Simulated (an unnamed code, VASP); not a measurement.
# Si2H2S3 (P-42_1c) in two plane-wave programs

Aim: how closely do two programs agree when they are given the same cell, functional and k mesh? Of the first pair: The structure shown is the start of the unnamed-code relaxation below; VASP solves that cell, so the two are compared at the walk's first step.

Calculated with the unnamed code; plane waves, with VASP 6.6.1 beside it; PBEsol.

## (1) Starting point

The structure is tetragonal, space group P-42_1c (No. 114). Conventional cell: a = 7.893 Å, b = 7.893 Å, c = 8.869 Å, α = 90.00°, β = 90.00°, γ = 90.00°. Nearest to Si lie 1 H at 1.47 Å and 3 S at 2.14 Å. H has 1 Si at 1.47 Å nearest. Nearest to S lie 2 Si at 2.14 Å. S has 2 Si at 2.14 Å nearest. Farther neighbours and most contacts between anions are not listed.

## (2) the unnamed code: relaxation, PBEsol

The unnamed code runs on its default PAW (the set named soft_2) files.

The two programs are compared at the cell with which this relaxation starts, whose forces are those of its first step.

Input file input.yaml:

```yaml
crystal:
  lattice:
    - [7.8930392, 0.0, 0.0]
    - [0.0, 7.8930392, 0.0]
    - [0.0, 0.0, 8.8692789]
  atoms:
    - { symbol: Si, position: [0.4335059, 0.700703, 0.63225442] }
    - { symbol: Si, position: [0.5664941, 0.299297, 0.63225442] }
    - { symbol: Si, position: [0.799297, 0.0664941, 0.13225442] }
    - { symbol: Si, position: [0.299297, 0.4335059, 0.36774558] }
    - { symbol: Si, position: [0.200703, 0.9335059, 0.13225442] }
    - { symbol: Si, position: [0.9335059, 0.799297, 0.86774558] }
    - { symbol: Si, position: [0.0664941, 0.200703, 0.86774558] }
    - { symbol: Si, position: [0.700703, 0.5664941, 0.36774558] }
    - { symbol: H, position: [0.38736695, 0.84605981, 0.72765969] }
    - { symbol: H, position: [0.61263305, 0.15394019, 0.72765969] }
    - { symbol: H, position: [0.65394019, 0.11263305, 0.22765969] }
    - { symbol: H, position: [0.15394019, 0.38736695, 0.27234031] }
    - { symbol: H, position: [0.84605981, 0.61263305, 0.27234031] }
    - { symbol: H, position: [0.11263305, 0.34605981, 0.77234031] }
    - { symbol: H, position: [0.88736695, 0.65394019, 0.77234031] }
    - { symbol: H, position: [0.34605981, 0.88736695, 0.22765969] }
    - { symbol: S, position: [0.5, 0.5, 0.78262883] }
    - { symbol: S, position: [0.5, 0.5, 0.21737117] }
    - { symbol: S, position: [0.0, 0.0, 0.71737117] }
    - { symbol: S, position: [0.0, 0.0, 0.28262883] }
    - { symbol: S, position: [0.64296789, 0.78589063, 0.49905766] }
    - { symbol: S, position: [0.35703211, 0.21410937, 0.49905766] }
    - { symbol: S, position: [0.71410937, 0.85703211, 0.99905766] }
    - { symbol: S, position: [0.21410937, 0.64296789, 0.50094234] }
    - { symbol: S, position: [0.78589063, 0.35703211, 0.50094234] }
    - { symbol: S, position: [0.85703211, 0.28589063, 0.00094234] }
    - { symbol: S, position: [0.14296789, 0.71410937, 0.00094234] }
    - { symbol: S, position: [0.28589063, 0.14296789, 0.99905766] }
basis:
  ecutwfc: 420
  xc_grid: 2
hamiltonian:
  xc: pbesol
kpoints:
  mp_grid: { grid: [4, 4, 3] }
scf:
  occupations: { method: fermi_dirac, width: 0.01 }
  max_iter: 150
output:
  forces: true
  stress: true
relax:
  f_tol: 0.01
  max_steps: 60
  cell: {}
checkpoint:
  write: "../pbesol.run"
  compress: false
  write_wavefunctions: false
  write_every: 100000
```

On the command line:

```bash
dft run input.yaml --threads 1 --pin off --max-ram 2355MiB --backend cpu --events-out ev --progress --plain --runs-dir out
```

Numbers of over 12 decimals in the logs are rounded to 6 here.

Log:

```text
Engine: dft, aarch64-unknown-linux-gnu
Pseudopotentials: kind: paw
Pseudopotential: Si, paw, valence charge 4, recommended cutoff 420 eV (normal), Si.paw
Pseudopotential: H, paw, valence charge 1, recommended cutoff 420 eV (normal), H.paw
Pseudopotential: S, paw, valence charge 6, recommended cutoff 420 eV (normal), S.paw
Functional definition: PBEsol
  exchange = pbesol_x
  correlation = pbesol_c
Crystal: 28 atoms, lattice volume = 552.557 Å³
Basis set: ecut = 420 eV, 10813 PW (Γ), exchange–correlation on 108×108×120 points (8 copies of the dense FFT grid, shifted against one another)
Bands: 84, of which v1, the nominal top of the filled ones, is band 56 counted from 1 (55 counted from 0)
Symmetry: 8 space group operations
Space group: P-421c (ITA 114), of the structure as read, at distance tolerance 8.2e-5 Å
k-points: 12 of 48 (time reversal used)
Non-local potential: Si, projectors of the file, l = 0: 2, l = 1: 2, l = 2: 2
Non-local potential: H, projectors of the file, l = 0: 2, l = 1: 1
Non-local potential: S, projectors of the file, l = 0: 2, l = 1: 2, l = 2: 2
PAW form: soft (Blöchl's): semilocal exchange-correlation on the pseudo side does not see the compensation charge
PAW frozen core: Si, regenerated for the run's functional, and the local potential with it (the file was generated under x = pbe(κ = 0.804, μ = 0.219515), c = pbe(β = 0.066725))
PAW frozen core: S, regenerated for the run's functional, and the local potential with it (the file was generated under x = pbe(κ = 0.804, μ = 0.219515), c = pbe(β = 0.066725))
PAW one-centre angular grid: Si, 110 points (default); XC on 64 Gauss nodes
PAW one-centre angular grid: H, 110 points (default); XC on 64 Gauss nodes
PAW one-centre angular grid: S, 110 points (default); XC on 64 Gauss nodes
Initial density: superposition of atomic densities (neutral atoms: chi_scale 0, normalization atom), corrected by the library's trained network
Initial wavefunctions: pseudopotential atomic-orbital guess
Functional: x = pbesol(κ = 0.804, μ = 0.123457), c = pbesol(β = 0.046)
SCF iter   1: F=—  HF=-15727.790279 eV  |F-HF|=—  |Δ(HF+E_count)|=         —  Δρ=4.22e-3  dr2=9.96e-2  ethr=1.77e-3  ⟨swp⟩=8.3  Hψ=5685  notcnv=0  defer=55
preconditioner: auto → Resta (q_TF=auto, 2.091 Å⁻¹)  ε∞=3.6  [insulator: Δε(μ)=3.166 eV  Ē_g=10.331 eV  σ=0.010 eV  W_gap=1.00  n_scr=80 (ndim 8)  ℏωp=16.7 eV  f_vac=0.011  D(μ)=0.00/eV (n_scr^D=0)  ε∞_Penn≈3.6]
SCF iter   2: F=—  HF=-15727.765348 eV  |F-HF|=—  |Δ(HF+E_count)|=   2.49e-2  Δρ=1.85e-3  dr2=1.89e-2  ethr=8.89e-5  ⟨swp⟩=2.9  Hψ=1753  notcnv=0  defer=253
SCF iter   3: F=—  HF=-15727.764796 eV  |F-HF|=—  |Δ(HF+E_count)|=   5.52e-4  Δρ=3.36e-4  dr2=9.10e-4  ethr=1.69e-5  ⟨swp⟩=2.0  Hψ=1271  notcnv=0  defer=253
SCF iter   4: F=—  HF=-15727.765387 eV  |F-HF|=—  |Δ(HF+E_count)|=   5.91e-4  Δρ=1.01e-4  dr2=7.03e-5  ethr=8.12e-7  ⟨swp⟩=2.0  Hψ=1436  notcnv=0  defer=253
SCF iter   5: F=—  HF=-15727.765968 eV  |F-HF|=—  |Δ(HF+E_count)|=   5.82e-4  Δρ=3.19e-5  dr2=9.72e-6  ethr=6.28e-8  ⟨swp⟩=2.0  Hψ=1259  notcnv=0  defer=253
SCF iter   6: F=—  HF=-15727.765980 eV  |F-HF|=—  |Δ(HF+E_count)|=   1.16e-5  Δρ=6.17e-6  dr2=3.04e-7  ethr=8.67e-9  ⟨swp⟩=2.0  Hψ=1281  notcnv=0  defer=253
SCF iter   7: F=-15727.765981 eV  HF=-15727.765981 eV  |F-HF|=3.41e-8  |Δ(HF+E_count)|=   7.10e-7  Δρ=1.57e-6  dr2=2.30e-8  ethr=8.93e-11  ⟨swp⟩=4.8  Hψ=3091  notcnv=0
SCF 1 converged in 7 iterations: F = -15727.765981 eV  dr2 = 2.30e-8
  greatest PAW one-centre occupation: 0.860 electrons in one spin orbital (limit 2), on the S atom at site 19 (counted from 0), in its partial waves of l = 0
relax step   1: F+E_penalty+E_count = -15727.76598070 eV  Δ(F+E_penalty+E_count) = +0.000e0 eV  max|allowed force component| = 2.755e-1 eV/Å  Δτ_max = 0.0000 Å  P = +0.574 GPa  Ω = 552.557 Å³  (7 SCF iters, dr2 threshold 1.00e-7 eV, accepted)
[...]
relax step   4: F+E_penalty+E_count = -15727.83874235 eV  Δ(F+E_penalty+E_count) = -6.959e-4 eV  max|allowed force component| = 6.530e-3 eV/Å  Δτ_max = 0.0054 Å  P = -0.019 GPa  Ω = 522.203 Å³  energy of the carried Pulay correction = +6.852e-3 eV  (6 SCF iters, dr2 threshold 2.29e-8 eV, accepted)
[...]
relax step   5: F+E_penalty+E_count = -15727.83318478 eV  Δ(F+E_penalty+E_count) = +5.558e-3 eV  max|allowed force component| = 6.495e-3 eV/Å  Δτ_max = 0.0000 Å  P = -0.030 GPa  Ω = 522.203 Å³  stress off target by 3.21e-2 GPa  SCF on the basis re-selected at this cell (its energy is not comparable with the rows above)  (5 SCF iters)
basis re-selected at this cell: Δ(F+E_penalty+E_count) = +5.558e-3 eV, ΔP = -0.011 GPa vs the last step (what re-selecting the basis moved, of the pressure what is left beyond the Pulay correction that the steps carried, after the strain that the cell walked since its last selection, with what the two solves' SCF thresholds leave and, on support functions, any second-order correction that the steps lacked; it is no m [...]
SCF converged after 5 iterations
Free energy (F): -15727.833185 eV
Harris-Foulkes:  -15727.833185 eV  (|F-HF|=1.64e-11)
Internal energy: -15727.833185 eV  (E = F + TS)
E sigma→0 (E₀):  -15727.833185 eV
Fermi energy:    3.952696 eV
--- Per-component energies (eV) ---
  E_band       = -289.511882
  E_kinetic    = 1720.450638
  E_local      = -2661.267922  (includes V_loc(G=0)·N_el)
  E_nonlocal   = 559.043942
  E_hartree    = 845.316315
  E_xc         = -1660.499737
  E_vxc        = -1513.176802  (∫ρ·V_xc dr)
  E_paw        = -11005.998863  (= ΣΔE_a)
  E_vpaw       = -85.184886  (= ΣTr[D̂ρ^β])
  E_aug_tail   = -0.009444  (compensation charges beyond the density's cutoff)
  E_ewald      = -3525.863991
  E_core_change = 0.995877  (= ΣΔE_core)
  E_smearing   = -0.000000  (= −TS)
  E_closure    = 0.000000  (closes the sum)
  Σ components = -15727.833185   (vs F -15727.833185, Δ=0.00e0)
--- Forces (eV/Å), atoms counted from 1 ---
  atom   1  Si    -0.00030653     0.00310922     0.00109608
  atom   2  Si     0.00030653    -0.00310922     0.00109608
  atom   3  Si    -0.00310922     0.00030653     0.00109608
  atom   4  Si    -0.00310922    -0.00030653    -0.00109608
  atom   5  Si     0.00310922    -0.00030653     0.00109608
  atom   6  Si    -0.00030653    -0.00310922    -0.00109608
  atom   7  Si     0.00030653     0.00310922    -0.00109608
  atom   8  Si     0.00310922     0.00030653    -0.00109608
  atom   9  H      0.00194349    -0.00306944    -0.00145159
  atom  10  H     -0.00194349     0.00306944    -0.00145159
  atom  11  H      0.00306944    -0.00194349    -0.00145159
  atom  12  H      0.00306944     0.00194349     0.00145159
  atom  13  H     -0.00306944    -0.00194349     0.00145159
  atom  14  H     -0.00194349    -0.00306944     0.00145159
  atom  15  H      0.00194349     0.00306944     0.00145159
  atom  16  H     -0.00306944     0.00194349    -0.00145159
  atom  17  S     -0.00000000     0.00000000    -0.00649484
  atom  18  S     -0.00000000    -0.00000000     0.00649484
  atom  19  S     -0.00000000    -0.00000000     0.00649484
  atom  20  S     -0.00000000     0.00000000    -0.00649484
  atom  21  S      0.00268160    -0.00273890    -0.00499912
  atom  22  S     -0.00268160     0.00273890    -0.00499912
  atom  23  S      0.00273890    -0.00268160    -0.00499912
  atom  24  S      0.00273890     0.00268160     0.00499912
  atom  25  S     -0.00273890    -0.00268160     0.00499912
  atom  26  S     -0.00268160    -0.00273890     0.00499912
  atom  27  S      0.00268160     0.00273890     0.00499912
  atom  28  S     -0.00273890     0.00268160    -0.00499912
  max |Σ_I F_I| component: 7.81e-18 eV/Å
--- Stress (GPa, compression-positive) ---
       -0.028687      -0.000000      -0.000000
       -0.000000      -0.028687       0.000000
       -0.000000       0.000000      -0.032051
  P = ⅓ Tr σ = -0.0298 GPa (-0.298 kbar)
--- Relaxed structure (4 steps of the walk, 4 accepted, 1 SCFs on fresh bases) ---
  F+E_penalty+E_count = -15727.83318478 eV   max|allowed force component| = 6.495e-3 eV/Å   (the final SCF, on the basis selected at the relaxed cell)
  cell:  # Å, volume = 522.2034 Å³
    - [7.754297, 0, 0.0]
    - [0, 7.754297, 0]
    - [0.0, 0, 8.684702]
  atoms:
    - { symbol: Si, position: [0.432694, 0.704418, 0.634683] }
    - { symbol: Si, position: [0.567306, 0.295582, 0.634683] }
    - { symbol: Si, position: [0.795582, 0.067306, 0.134683] }
    - { symbol: Si, position: [0.295582, 0.432694, 0.365317] }
    - { symbol: Si, position: [0.204418, 0.932694, 0.134683] }
    - { symbol: Si, position: [0.932694, 0.795582, 0.865317] }
    - { symbol: Si, position: [0.067306, 0.204418, 0.865317] }
    - { symbol: Si, position: [0.704418, 0.567306, 0.365317] }
    - { symbol: H, position: [0.385469, 0.854571, 0.733164] }
    - { symbol: H, position: [0.614531, 0.145429, 0.733164] }
    - { symbol: H, position: [0.645429, 0.114531, 0.233164] }
    - { symbol: H, position: [0.145429, 0.385469, 0.266836] }
    - { symbol: H, position: [0.854571, 0.614531, 0.266836] }
    - { symbol: H, position: [0.114531, 0.354571, 0.766836] }
    - { symbol: H, position: [0.885469, 0.645429, 0.766836] }
    - { symbol: H, position: [0.354571, 0.885469, 0.233164] }
    - { symbol: S, position: [0.5, 0.5, 0.789356] }
    - { symbol: S, position: [0.5, 0.5, 0.210644] }
    - { symbol: S, position: [0, 0, 0.710644] }
    - { symbol: S, position: [0, 0, 0.289356] }
    - { symbol: S, position: [0.646916, 0.792060, 0.499269] }
    - { symbol: S, position: [0.353084, 0.207940, 0.499269] }
    - { symbol: S, position: [0.707940, 0.853084, 0.999269] }
    - { symbol: S, position: [0.207940, 0.646916, 0.500731] }
    - { symbol: S, position: [0.792060, 0.353084, 0.500731] }
    - { symbol: S, position: [0.853084, 0.292060, 0.000731358] }
    - { symbol: S, position: [0.146916, 0.707940, 0.000731358] }
    - { symbol: S, position: [0.292060, 0.146916, 0.999269] }
```

Wall time 3.2 min (1 thread of Arm Neoverse V2, shared host); peak memory 0.88 GiB.

In the SCF lines HF is the Harris–Foulkes energy and dr2 the Hartree energy of the density residual, in eV; the loop may stop once dr2 is under the threshold and the program's other checks hold. Hψ counts applications of the Hamiltonian.

(Part 1 of 3 ends here.)

[Lines on the potential files, build, host, timing and source positions are cut from VASP's logs without a mark.]

[Logs are printed without paths, hosts, clocks, repeated set-up lines and the standing remarks that a program may print on its own settings, such as how far it seeks lower states.]

[Hosts, paths, dates, database ids (printed as entryN), source tags and the programs' standing remarks are cut or masked in the printed files.]

[VASP runs that did not converge can be left out without a line of their own.]
